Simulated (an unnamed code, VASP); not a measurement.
## Cross-check of Al50SO74 (partly crystallised Al2O3) between VASP and the unnamed code

Aim: how closely do two programs agree when they are given the same cell, functional and k mesh? Of the first pair: The structure shown is the start of the unnamed-code relaxation below; VASP solves that cell, so the two are compared at the walk's first step.

Calculated with the unnamed code; plane waves, with VASP 6.6.1 beside it; PBE.

### 1. The structure

The cell holds 125 atoms: 50 Al, 74 O and 1 S. Cell: a = 11.154 Å, b = 11.154 Å, c = 11.154 Å, α = 90.0°, β = 90.0°, γ = 90.0°. It derives from Al2O3 (partly crystallised Al2O3). As first built, before any earlier steps moved the atoms or strained the cell (in the runner's words): 125 atoms (50 Al, 75 O) placed at random at 3.05 g/cm^3, melted at 4500 K for 20 ps at fixed volume with the Morse and Coulomb pair potential with partial charges (Pedone, Malavasi, Menziani, Cormack and Segre, J. Phys. Chem. B 110, 11780 (2006)). Quenched from 4500 K to 300 K at 10 K/ps and fixed volume, held 5 ps. Nearest the centre at fractional (0.065, 0.090, 0.564): S125 at 0.00 Å, Al43 at 1.83 Å, Al1 at 1.86 Å, Al30 at 1.89 Å, Al12 at 2.40 Å, O124 at 2.57 Å, O92 at 2.62 Å, O95 at 2.65 Å.

### 2. The unnamed code: relaxation, PBE

The unnamed code runs on its default PAW (the set named soft_2) files.

The two programs are compared at the cell with which this relaxation starts, whose forces are those of its first step.

input.yaml

```yaml
crystal:
  lattice:
    - [11.1542, 0.0, 0.0]
    - [0.0, 11.1542, 0.0]
    - [0.0, 0.0, 11.1542]
  atoms:
    - { symbol: Al, position: [0.8995, 0.10888, 0.5628], spin: 0.6 }
    - { symbol: Al, position: [0.89552, 0.94146, 0.76363] }
    - { symbol: Al, position: [0.84761, 0.8113, 0.50986] }
[... 1 atom line left out ...]
    - { symbol: Al, position: [0.81052, 0.21537, 0.84582] }
[... 4 atom lines left out ...]
    - { symbol: Al, position: [0.13844, 0.9379, 0.89853] }
    - { symbol: Al, position: [0.20063, 0.3859, 0.79678] }
    - { symbol: Al, position: [0.27392, 0.10726, 0.51477] }
[... 5 atom lines left out ...]
    - { symbol: Al, position: [0.1765, 0.2827, 0.32239] }
[... 7 atom lines left out ...]
    - { symbol: Al, position: [0.86615, 0.27634, 0.37169] }
[... 1 atom line left out ...]
    - { symbol: Al, position: [0.4336, 0.28913, 0.44283] }
[... 1 atom line left out ...]
    - { symbol: Al, position: [0.10287, 0.12148, 0.72562], spin: 0.6 }
[... 4 atom lines left out ...]
    - { symbol: Al, position: [0.01375, 0.80035, 0.31323] }
[... 1 atom line left out ...]
    - { symbol: Al, position: [0.97936, 0.36833, 0.63616] }
    - { symbol: Al, position: [0.08969, 0.04874, 0.17958] }
[... 3 atom lines left out ...]
    - { symbol: Al, position: [0.84043, 0.98181, 0.3033] }
    - { symbol: Al, position: [0.09656, 0.92937, 0.56225], spin: 0.6 }
[... 3 atom lines left out ...]
    - { symbol: Al, position: [0.3843, 0.00564, 0.75977] }
[... 1 atom line left out ...]
    - { symbol: Al, position: [0.31288, 0.87303, 0.35222] }
[... 1 atom line left out ...]
    - { symbol: O, position: [0.83609, 0.10514, 0.4081] }
[... 2 atom lines left out ...]
    - { symbol: O, position: [0.89217, 0.74671, 0.78738] }
[... 7 atom lines left out ...]
    - { symbol: O, position: [0.30099, 0.29044, 0.87458] }
[... 4 atom lines left out ...]
    - { symbol: O, position: [0.30685, 0.94424, 0.88378] }
[... 1 atom line left out ...]
    - { symbol: O, position: [0.87482, 0.9466, 0.59793] }
[... 3 atom lines left out ...]
    - { symbol: O, position: [0.93717, 0.93234, 0.93193] }
    - { symbol: S, position: [0.06514, 0.09027, 0.56379], spin: 0.6 }
[... 1 atom line left out ...]
    - { symbol: O, position: [0.43076, 0.44792, 0.41304] }
[... 1 atom line left out ...]
    - { symbol: O, position: [0.38556, 0.60484, 0.25232] }
[... 2 atom lines left out ...]
    - { symbol: O, position: [0.78213, 0.60342, 0.18867] }
[... 6 atom lines left out ...]
    - { symbol: O, position: [0.92281, 0.48021, 0.74133] }
[... 1 atom line left out ...]
    - { symbol: O, position: [0.87523, 0.65284, 0.54997] }
[... 1 atom line left out ...]
    - { symbol: O, position: [0.54401, 0.2657, 0.99011] }
    - { symbol: O, position: [0.27148, 0.087, 0.67608] }
    - { symbol: O, position: [0.27177, 0.456, 0.66981] }
    - { symbol: O, position: [0.70298, 0.26828, 0.74936] }
[... 3 atom lines left out ...]
    - { symbol: O, position: [0.87634, 0.32726, 0.94095] }
[... 6 atom lines left out ...]
    - { symbol: O, position: [0.58369, 0.79318, 0.19414] }
    - { symbol: O, position: [0.0909, 0.29184, 0.72365] }
[... 2 atom lines left out ...]
    - { symbol: O, position: [0.1616, 0.94308, 0.07364] }
[... 3 atom lines left out ...]
    - { symbol: O, position: [0.7946, 0.27233, 0.22125] }
    - { symbol: O, position: [0.02466, 0.8176, 0.47965] }
[... 1 atom line left out ...]
    - { symbol: O, position: [0.16932, 0.61083, 0.12908] }
[... 1 atom line left out ...]
    - { symbol: O, position: [0.32675, 0.69499, 0.79297] }
[... 2 atom lines left out ...]
    - { symbol: O, position: [0.61859, 0.95869, 0.35072] }
[... 1 atom line left out ...]
    - { symbol: O, position: [0.57963, 0.70587, 0.80142] }
    - { symbol: O, position: [0.07591, 0.93399, 0.73327] }
magnetization:
  spin_polarized: true
kpoints:
  mp_grid: { grid: [1, 1, 1] }
hamiltonian:
  xc: pbe
scf:
  occupations: { method: fermi_dirac, width: 0.025 }
  lower_state_search: "off"
output:
  forces: true
  eigenvalues: true
relax:
  f_tol: 0.05
  max_steps: 90
```

Run with:

```sh
$ dft run input.yaml --threads 4 --pin off --max-ram 8192MiB --backend cpu --events-out ev --progress --plain --runs-dir out
```

Numbers of over 12 decimals in the logs are rounded to 6 here.

Output:

```text
Engine: dft, x86_64-unknown-linux-gnu
Pseudopotentials: kind: paw
Pseudopotential: Al, paw, valence charge 3, recommended cutoff 420 eV (normal), Al.paw
Pseudopotential: O, paw, valence charge 6, recommended cutoff 420 eV (normal), O.paw
Pseudopotential: S, paw, valence charge 6, recommended cutoff 420 eV (normal), S.paw
Functional definition: PBE
  parameter kappa = 0.804
  parameter beta = 0.066725
  exchange = pbe_x(kappa = kappa, mu = beta*pi^2/3)
  correlation = pbe_c(beta = beta)
Crystal: 125 atoms, lattice volume = 1387.763 Å³
Basis set: ecut = 420 eV, 27201 PW (Γ), exchange–correlation on 150×150×150 points (8 copies of the dense FFT grid, shifted against one another)
Bands: 427, of which v1, the nominal top of the filled ones, is band 300 counted from 1 (299 counted from 0)
Symmetry: 1 space group operations
Space group: P1 (ITA 1), of the structure as read, at distance tolerance 1.1e-4 Å
Magnetic group: BNS 1.1 (UNI 1), of the structure as read, at distance tolerance 1.1e-4 Å
k-points: 1
Non-local potential: Al, projectors of the file, l = 0: 2, l = 1: 2, l = 2: 1
Non-local potential: O, projectors of the file, l = 0: 2, l = 1: 2, l = 2: 1
Non-local potential: S, projectors of the file, l = 0: 2, l = 1: 2, l = 2: 2
PAW form: soft (Blöchl's): semilocal exchange-correlation on the pseudo side does not see the compensation charge
PAW one-centre angular grid: Al, 110 points (default); XC on 64 Gauss nodes
PAW one-centre angular grid: O, 110 points (default); XC on 64 Gauss nodes
PAW one-centre angular grid: S, 110 points (default); XC on 64 Gauss nodes
Initial density: superposition of atomic densities (chi_scale 0.1, normalization cell, long waves kept (reshape's long-wave potential 0.32 eV rms))
Starting moments: Σ|m| = 2.4 μB on 4 of 125 sites
Initial wavefunctions: pseudopotential atomic-orbital guess
Functional: x = pbe(κ = 0.804, μ = 0.219515), c = pbe(β = 0.066725)
SCF iter   1: F=—  HF=-69994.577398 eV  |F-HF|=—  |Δ(HF+E_count)|=         —  Δρ=6.03e-2 (↑5.95e-2 ↓6.03e-2)  dr2=2.13e2  dr2_m=1.99e-1  M=0.000 μB ∫|m|=0.318 μB  β_m=0.30  ethr=3.10e-3  ⟨swp⟩=6.0  Hψ=3714  notcnv=0  defer=110
preconditioner: auto → Resta (q_TF=auto, 2.372 Å⁻¹)  ε∞=3.2  [insulator: Δε(μ)=5.174 eV  Ē_g=16.580 eV  σ=0.025 eV  W_gap=1.00  n_scr=304 (ndim 8)  ℏωp=24.4 eV  f_vac=0.011  D(μ)=0.00/eV (n_scr^D=0)  ε∞_Penn≈3.2]
spin=Collinear: Resta preconditioning applied to the charge; magnetization (m = ρ↑ − ρ↓) channel mixes plain (no charge-response kernel on spin).
SCF iter   2: F=—  HF=-69946.583793 eV  |F-HF|=—  |Δ(HF+E_count)|=    4.80e1  Δρ=2.74e-2 (↑2.67e-2 ↓2.74e-2)  dr2=4.85e1  dr2_m=9.64e-2  M=0.000 μB ∫|m|=0.321 μB  β_m=0.30  ethr=3.10e-3  ⟨swp⟩=2.5  Hψ=1901  notcnv=0  defer=237
SCF iter   3: F=—  HF=-69935.758489 eV  |F-HF|=—  |Δ(HF+E_count)|=    1.08e1  Δρ=1.61e-2 (↑1.58e-2 ↓1.61e-2)  dr2=7.94e0  dr2_m=4.79e-2  M=0.000 μB ∫|m|=0.254 μB  β_m=0.30  ethr=3.10e-3  ⟨swp⟩=4.0  Hψ=1742  notcnv=0  defer=236
SCF iter   4: F=—  HF=-69934.998132 eV  |F-HF|=—  |Δ(HF+E_count)|=   7.60e-1  Δρ=3.18e-3 (↑3.18e-3 ↓2.78e-3)  dr2=3.02e-1  dr2_m=2.33e-2  M=0.000 μB ∫|m|=0.187 μB  β_m=0.30  ethr=1.32e-3  ⟨swp⟩=2.5  Hψ=1767  notcnv=0  defer=240
SCF iter   5: F=—  HF=-69935.100003 eV  |F-HF|=—  |Δ(HF+E_count)|=   1.02e-1  Δρ=2.02e-3 (↑2.02e-3 ↓1.61e-3)  dr2=1.15e-1  dr2_m=1.22e-2  M=0.000 μB ∫|m|=0.135 μB  β_m=0.30  ethr=5.03e-5  ⟨swp⟩=2.0  Hψ=998  notcnv=0  defer=240
SCF iter   6: F=—  HF=-69935.166143 eV  |F-HF|=—  |Δ(HF+E_count)|=   6.61e-2  Δρ=9.02e-4 (↑8.97e-4 ↓9.02e-4)  dr2=1.29e-2  dr2_m=6.31e-3  M=0.000 μB ∫|m|=0.102 μB  β_m=0.30  ethr=1.91e-5  ⟨swp⟩=3.0  Hψ=1089  notcnv=0  defer=240
SCF iter   7: F=—  HF=-69935.182679 eV  |F-HF|=—  |Δ(HF+E_count)|=   1.65e-2  Δρ=6.03e-4 (↑5.38e-4 ↓6.03e-4)  dr2=3.94e-3  dr2_m=3.33e-3  M=0.000 μB ∫|m|=0.080 μB  β_m=0.30  ethr=2.15e-6  ⟨swp⟩=2.0  Hψ=1287  notcnv=0  defer=240
Mixer restart at iter 7: flushing history
spin-set hold released at iteration 7 (site moments contracting): the magnetisation degrees of freedom join the quasi-Newton model from the next iteration; the mixer history was flushed
SCF iter   8: F=—  HF=-69935.187221 eV  |F-HF|=—  |Δ(HF+E_count)|=   4.54e-3  Δρ=4.39e-4 (↑4.01e-4 ↓4.39e-4)  dr2=2.47e-3  dr2_m=1.78e-3  M=0.000 μB ∫|m|=0.063 μB  β_m=0.65  ethr=6.56e-7  ⟨swp⟩=2.5  Hψ=845  notcnv=0  defer=240
SCF iter   9: F=—  HF=-69935.194337 eV  |F-HF|=—  |Δ(HF+E_count)|=   7.12e-3  Δρ=7.99e-5 (↑6.75e-5 ↓7.99e-5)  dr2=2.22e-4  dr2_m=3.92e-5  M=0.000 μB ∫|m|=0.008 μB  β_m=0.77  ethr=4.12e-7  ⟨swp⟩=2.0  Hψ=1228  notcnv=0  defer=240
SCF iter  10: F=—  HF=-69935.194574 eV  |F-HF|=—  |Δ(HF+E_count)|=   2.37e-4  Δρ=5.19e-5 (↑5.19e-5 ↓4.72e-5)  dr2=1.06e-4  dr2_m=4.18e-6  M=0.000 μB ∫|m|=0.002 μB  β_m=0.73  ethr=3.70e-8  ⟨swp⟩=2.0  Hψ=1161  notcnv=0  defer=240
[...]
- { symbol: Al, position: [0.954016, 0.595917, 0.150614] }
    - { symbol: Al, position: [0.693189, 0.519636, 0.298099] }
    - { symbol: Al, position: [0.932301, 0.548151, 0.436391] }
    - { symbol: Al, position: [0.205701, 0.598336, 0.293039] }
    - { symbol: Al, position: [0.449138, 0.697931, 0.139237] }
    - { symbol: Al, position: [0.406485, 0.432235, 0.238718] }
    - { symbol: Al, position: [0.731553, 0.747135, 0.837879] }
    - { symbol: Al, position: [0.854928, 0.280399, 0.371322] }
    - { symbol: Al, position: [0.952546, 0.291215, 0.129633] }
    - { symbol: Al, position: [0.444235, 0.287820, 0.440066] }
    - { symbol: Al, position: [0.570545, 0.117201, 0.962211] }
    - { symbol: Al, position: [0.116204, 0.125015, 0.723037] }
    - { symbol: Al, position: [0.689551, 0.701566, 0.103456] }
    - { symbol: Al, position: [0.848821, 0.027836, 0.036936] }
    - { symbol: Al, position: [0.218947, 0.195020, 0.976229] }
    - { symbol: Al, position: [0.434546, 0.457618, 0.668208] }
    - { symbol: Al, position: [0.013441, 0.800739, 0.314633] }
    - { symbol: Al, position: [0.356928, 0.948760, 0.042125] }
    - { symbol: Al, position: [0.970032, 0.362854, 0.637160] }
    - { symbol: Al, position: [0.087471, 0.050207, 0.180668] }
    - { symbol: Al, position: [0.179970, 0.548739, 0.575669] }
    - { symbol: Al, position: [0.941678, 0.762612, 0.968271] }
    - { symbol: Al, position: [0.627482, 0.269783, 0.227463] }
    - { symbol: Al, position: [0.835075, 0.978144, 0.304468] }
    - { symbol: Al, position: [0.105730, 0.923622, 0.559392] }
    - { symbol: Al, position: [0.188757, 0.653217, 0.836324] }
    - { symbol: Al, position: [0.866871, 0.480322, 0.901916] }
    - { symbol: Al, position: [0.168764, 0.772586, 0.104487] }
    - { symbol: Al, position: [0.389952, 0.005319, 0.762660] }
    - { symbol: Al, position: [0.437905, 0.607601, 0.429489] }
    - { symbol: Al, position: [0.316554, 0.870206, 0.350284] }
    - { symbol: Al, position: [0.591943, 0.966782, 0.181451] }
    - { symbol: O, position: [0.805924, 0.102931, 0.407564] }
    - { symbol: O, position: [0.817145, 0.452672, 0.382766] }
    - { symbol: O, position: [0.607802, 0.630500, 0.377831] }
    - { symbol: O, position: [0.892297, 0.744471, 0.788140] }
    - { symbol: O, position: [0.770578, 0.776483, 0.992101] }
    - { symbol: O, position: [0.407320, 0.272587, 0.270678] }
    - { symbol: O, position: [0.676909, 0.818477, 0.535649] }
    - { symbol: O, position: [0.615486, 0.252263, 0.392747] }
    - { symbol: O, position: [0.478267, 0.892111, 0.680437] }
    - { symbol: O, position: [0.350567, 0.429455, 0.077786] }
    - { symbol: O, position: [0.172224, 0.505515, 0.901548] }
    - { symbol: O, position: [0.299497, 0.291319, 0.873776] }
    - { symbol: O, position: [0.992901, 0.762964, 0.134863] }
    - { symbol: O, position: [0.511298, 0.106270, 0.801812] }
    - { symbol: O, position: [0.436737, 0.779285, 0.408431] }
    - { symbol: O, position: [0.731172, 0.560842, 0.876821] }
    - { symbol: O, position: [0.306507, 0.944128, 0.883064] }
    - { symbol: O, position: [0.214768, 0.428405, 0.267471] }
    - { symbol: O, position: [0.864778, 0.943937, 0.600807] }
    - { symbol: O, position: [0.474222, 0.464226, 0.831854] }
    - { symbol: O, position: [0.559464, 0.126646, 0.189654] }
    - { symbol: O, position: [0.462478, 0.603838, 0.600300] }
    - { symbol: O, position: [0.938676, 0.932598, 0.930746] }
    - { symbol: S, position: [0.059762, 0.114208, 0.525016] }
    - { symbol: O, position: [0.269380, 0.254104, 0.458797] }
[...]
- { symbol: O, position: [0.449791, 0.114221, 0.468825] }
    - { symbol: O, position: [0.325457, 0.700704, 0.786128] }
    - { symbol: O, position: [0.040617, 0.469086, 0.531123] }
    - { symbol: O, position: [0.336248, 0.787246, 0.075775] }
    - { symbol: O, position: [0.620978, 0.956180, 0.348941] }
    - { symbol: O, position: [0.869523, 0.277109, 0.546202] }
    - { symbol: O, position: [0.580102, 0.704245, 0.799623] }
    - { symbol: O, position: [0.077229, 0.940169, 0.728612] }
```

Wall time 3 min (4 threads of Intel Xeon 6975P-C (Granite Rapids), shared host); peak memory 3.2 GiB.

In the SCF lines HF is the Harris–Foulkes energy and dr2 the Hartree energy of the density residual, in eV; the loop may stop once dr2 is under the threshold and the program's other checks hold. Hψ counts applications of the Hamiltonian.

### 3. VASP: single point, PBE, start cell, pair 1

The same cell, functional, mesh and smearing now go to VASP, with its own data sets.

Lines of VASP's logs that name or quote its potential files are left out.

INCAR

```
SYSTEM = Al50SO74
PREC = Accurate
ENCUT = 520
EDIFF = 1E-06
NELM = 200
ISMEAR = -1
SIGMA = 0.025
LREAL = Auto
ALGO = Normal
GGA = PE
NBANDS = 400
ISPIN = 2
MAGMOM = -0 -0 0 0 -0 -0 0 -0 -0 -0 0 0 -0 -0 0 0 0 0 0 -0 -0 0 0 -0 -0 0 0 -0 -0 -0 -0 0 0 0 0 -0 0 0 -0 0 0 -0 -0 0 -0 0 0 -0 -0 -0 0 0 -0 0 0 -0 -0 0 0 0 0 -0 0 0 0 0 -0 0 -0 0 0 0 -0 0 -0 0 0 -0 -0 0 -0 0 0 0 -0 0 -0 -0 0 0 -0 -0 0 -0 0 0 0 0 0 0 0 -0 -0 0 0 -0 -0 0 -0 0 0 0 0 -0 -0 0 -0 -0 -0 -0 -0 -0 0 0 0
LORBIT = 11
LWAVE = .FALSE.
LCHARG = .FALSE.
ISIF = 2
LASPH = .TRUE.
GGA_COMPAT = .FALSE.
NCORE = 4
```

POSCAR

```
Al50SO74
1.0
   11.1542000000      0.0000000000      0.0000000000
    0.0000000000     11.1542000000      0.0000000000
    0.0000000000      0.0000000000     11.1542000000
Al O S
50 74 1
Direct
    0.8994997400      0.1088827527      0.5628014560
    0.8955191766      0.9414570296      0.7636316365
    0.8476089724      0.8112997795      0.5098617561
[... 1 atom line left out ...]
    0.8105198042      0.2153717882      0.8458159258
[... 4 atom lines left out ...]
    0.1384411253      0.9378978322      0.8985314949
    0.2006329454      0.3858994818      0.7967761023
    0.2739237238      0.1072600455      0.5147657385
[... 5 atom lines left out ...]
    0.1764985387      0.2827006867      0.3223897725
[... 7 atom lines left out ...]
    0.8661490739      0.2763443367      0.3716895878
[... 1 atom line left out ...]
    0.4336034857      0.2891287587      0.4428287103
[... 1 atom line left out ...]
    0.1028670815      0.1214789048      0.7256190493
[... 4 atom lines left out ...]
    0.0137526672      0.8003532302      0.3132273045
[... 1 atom line left out ...]
    0.9793620340      0.3683276255      0.6361639562
    0.0896881892      0.0487439709      0.1795825788
[... 3 atom lines left out ...]
    0.8404278209      0.9818095426      0.3033027918
    0.0965555575      0.9293718958      0.5622456115
[... 3 atom lines left out ...]
    0.3843036704      0.0056391314      0.7597676212
[... 1 atom line left out ...]
    0.3128776604      0.8730343727      0.3522171021
[... 1 atom line left out ...]
    0.8360886482      0.1051442506      0.4080973983
[... 2 atom lines left out ...]
    0.8921661796      0.7467142422      0.7873805383
[... 7 atom lines left out ...]
    0.3009897617      0.2904376827      0.8745763927
[... 4 atom lines left out ...]
    0.3068530240      0.9442362518      0.8837836869
[... 1 atom line left out ...]
    0.8748184540      0.9466030733      0.5979272382
[... 3 atom lines left out ...]
    0.9371716483      0.9323393879      0.9319269871
    0.2484624626      0.2579925051      0.4657259149
[... 1 atom line left out ...]
    0.7279679403      0.9014631260      0.7740044109
[... 1 atom line left out ...]
    0.2039769773      0.1339764394      0.2534740277
[... 2 atom lines left out ...]
    0.0010220365      0.9617632820      0.2765326066
[... 6 atom lines left out ...]
    0.6278531853      0.0753169210      0.5905129906
[... 1 atom line left out ...]
    0.1895429524      0.7847716555      0.2793566549
[... 1 atom line left out ...]
    0.2714762152      0.0869986194      0.6760771727
    0.2717720679      0.4559986373      0.6698104750
    0.7029818364      0.2682756271      0.7493589859
    0.2360635456      0.9516236037      0.4734180847
[... 3 atom lines left out ...]
    0.8362410572      0.8262806835      0.3507378387
[... 6 atom lines left out ...]
    0.0908984956      0.2918362590      0.7236466981
    0.0139230066      0.2746499077      0.3022000681
[... 2 atom lines left out ...]
    0.9085994513      0.1155080597      0.7470100949
[... 3 atom lines left out ...]
    0.0246633555      0.8176023381      0.4796489215
    0.1289110828      0.1024367503      0.8841602266
[... 1 atom line left out ...]
    0.4257768374      0.1154542683      0.4588585466
[... 1 atom line left out ...]
    0.0440910150      0.4759014542      0.5304997221
[... 2 atom lines left out ...]
    0.8965412132      0.2727313478      0.5416614369
[... 1 atom line left out ...]
    0.0759086263      0.9339889907      0.7332663929
    0.0651413817      0.0902709293      0.5637876316
```

KPOINTS

```
Automatic mesh
0
Gamma
1 1 1
0 0 0
```

PAW data sets: Al, O and S (PBE family, release 64).

Run with:

```sh
$ mpirun -np 16 vasp_gam
```

Output:

```text
[banner, memory and clock lines left out]
running   16 mpi-ranks, on    1 nodes
[...]
LDA part: xc-table for (Slater+PW92), standard interpolation
 POSCAR, INCAR and KPOINTS ok, starting setup
[...]
entering main loop
       N       E                     dE             d eps       ncg     rms          rms(c)
DAV:   1     0.493769790527E+04    0.49377E+04   -0.35027E+05  1632   0.148E+03
DAV:   2    -0.601901946672E+03   -0.55396E+04   -0.53354E+04  1960   0.350E+02
DAV:   3    -0.102847019176E+04   -0.42657E+03   -0.42325E+03  1912   0.101E+02
DAV:   4    -0.103600694693E+04   -0.75368E+01   -0.75094E+01  1912   0.148E+01
[...]
DAV:  18    -0.912242816020E+03    0.32806E-05   -0.14019E-05  1776   0.147E-02    0.106E-02
DAV:  19    -0.912242817122E+03   -0.11027E-05   -0.17798E-05  1904   0.844E-03    0.661E-03
DAV:  20    -0.912242816919E+03    0.20355E-06   -0.11107E-06  1192   0.239E-03
   1 F= -.91224282E+03 E0= -.91224282E+03  d E =-.211119E-11  mag=     0.0000
```

OUTCAR, selected parts (step 3):

```text
 magnetization (x)
# of ion       s       p       d       tot
------------------------------------------
    1        0.000  -0.000   0.000   0.000
    2        0.000  -0.000   0.000  -0.000
    3       -0.000  -0.000   0.000  -0.000
    4        0.000   0.000   0.000   0.000
    5        0.000   0.000   0.000   0.000
    6        0.000   0.000   0.000   0.000
    7       -0.000  -0.000   0.000  -0.000
    8       -0.000  -0.000   0.000  -0.000
    9        0.000  -0.000   0.000  -0.000
   10       -0.000  -0.000   0.000  -0.000
   11       -0.000   0.000   0.000  -0.000
   12       -0.000  -0.000   0.000  -0.000
   13       -0.000  -0.000   0.000  -0.000
[...]
--------------------------------------------------
tot          0.000  -0.000   0.000   0.000

[... 2 further parts left out ...]
[key lines of the parts left out:]
E-fermi :   4.8253
```

The run ends at a pressure of -2.68 GPa, with forces up to 14 eV/Å.

### 4. Side by side

Known differences besides the potentials themselves: the cutoff is 420 eV in the unnamed code and 520 eV in VASP (PREC = Accurate, projectors in real space). Total energies have different zeros and are not compared.

Forces on 7 of the 125 atoms, those with the largest forces and the largest differences (eV/Å; atoms numbered as in POSCAR):

```
atom        unnamed x, y, z           VASP x, y, z
 Al1   -9.926, 0.917, 0.081   -9.848, 0.899, 0.086
Al12   1.100, 0.034, -0.261   1.095, 0.016, -0.245
Al30    1.895, 1.450, 8.555    1.879, 1.453, 8.476
Al43  2.140, -10.893, 0.108  2.142, -10.797, 0.133
 O95  0.545, -0.478, -0.316  0.550, -0.477, -0.327
O124   0.029, -0.617, 0.744   0.027, -0.623, 0.748
S125   4.758, 9.070, -9.841   4.723, 9.026, -9.793
```

The forces differ by 12 meV/Å r.m.s., which is 1.0 % of the r.m.s. force of 1.156 eV/Å (both taken over all components). Moments aren't recorded for both runs of this pair, so they may hold unlike magnetic states.

(Continued in part 2 of 2.)

[Lines on the potential files, build, host, timing and source positions are cut from VASP's logs without a mark.]

[Logs are printed without paths, hosts, clocks, repeated set-up lines and the standing remarks that a program may print on its own settings, such as how far it seeks lower states.]

[Hosts, paths, dates, database ids (printed as entryN), source tags and the programs' standing remarks are cut or masked in the printed files.]

[VASP runs that did not converge can be left out without a line of their own.]
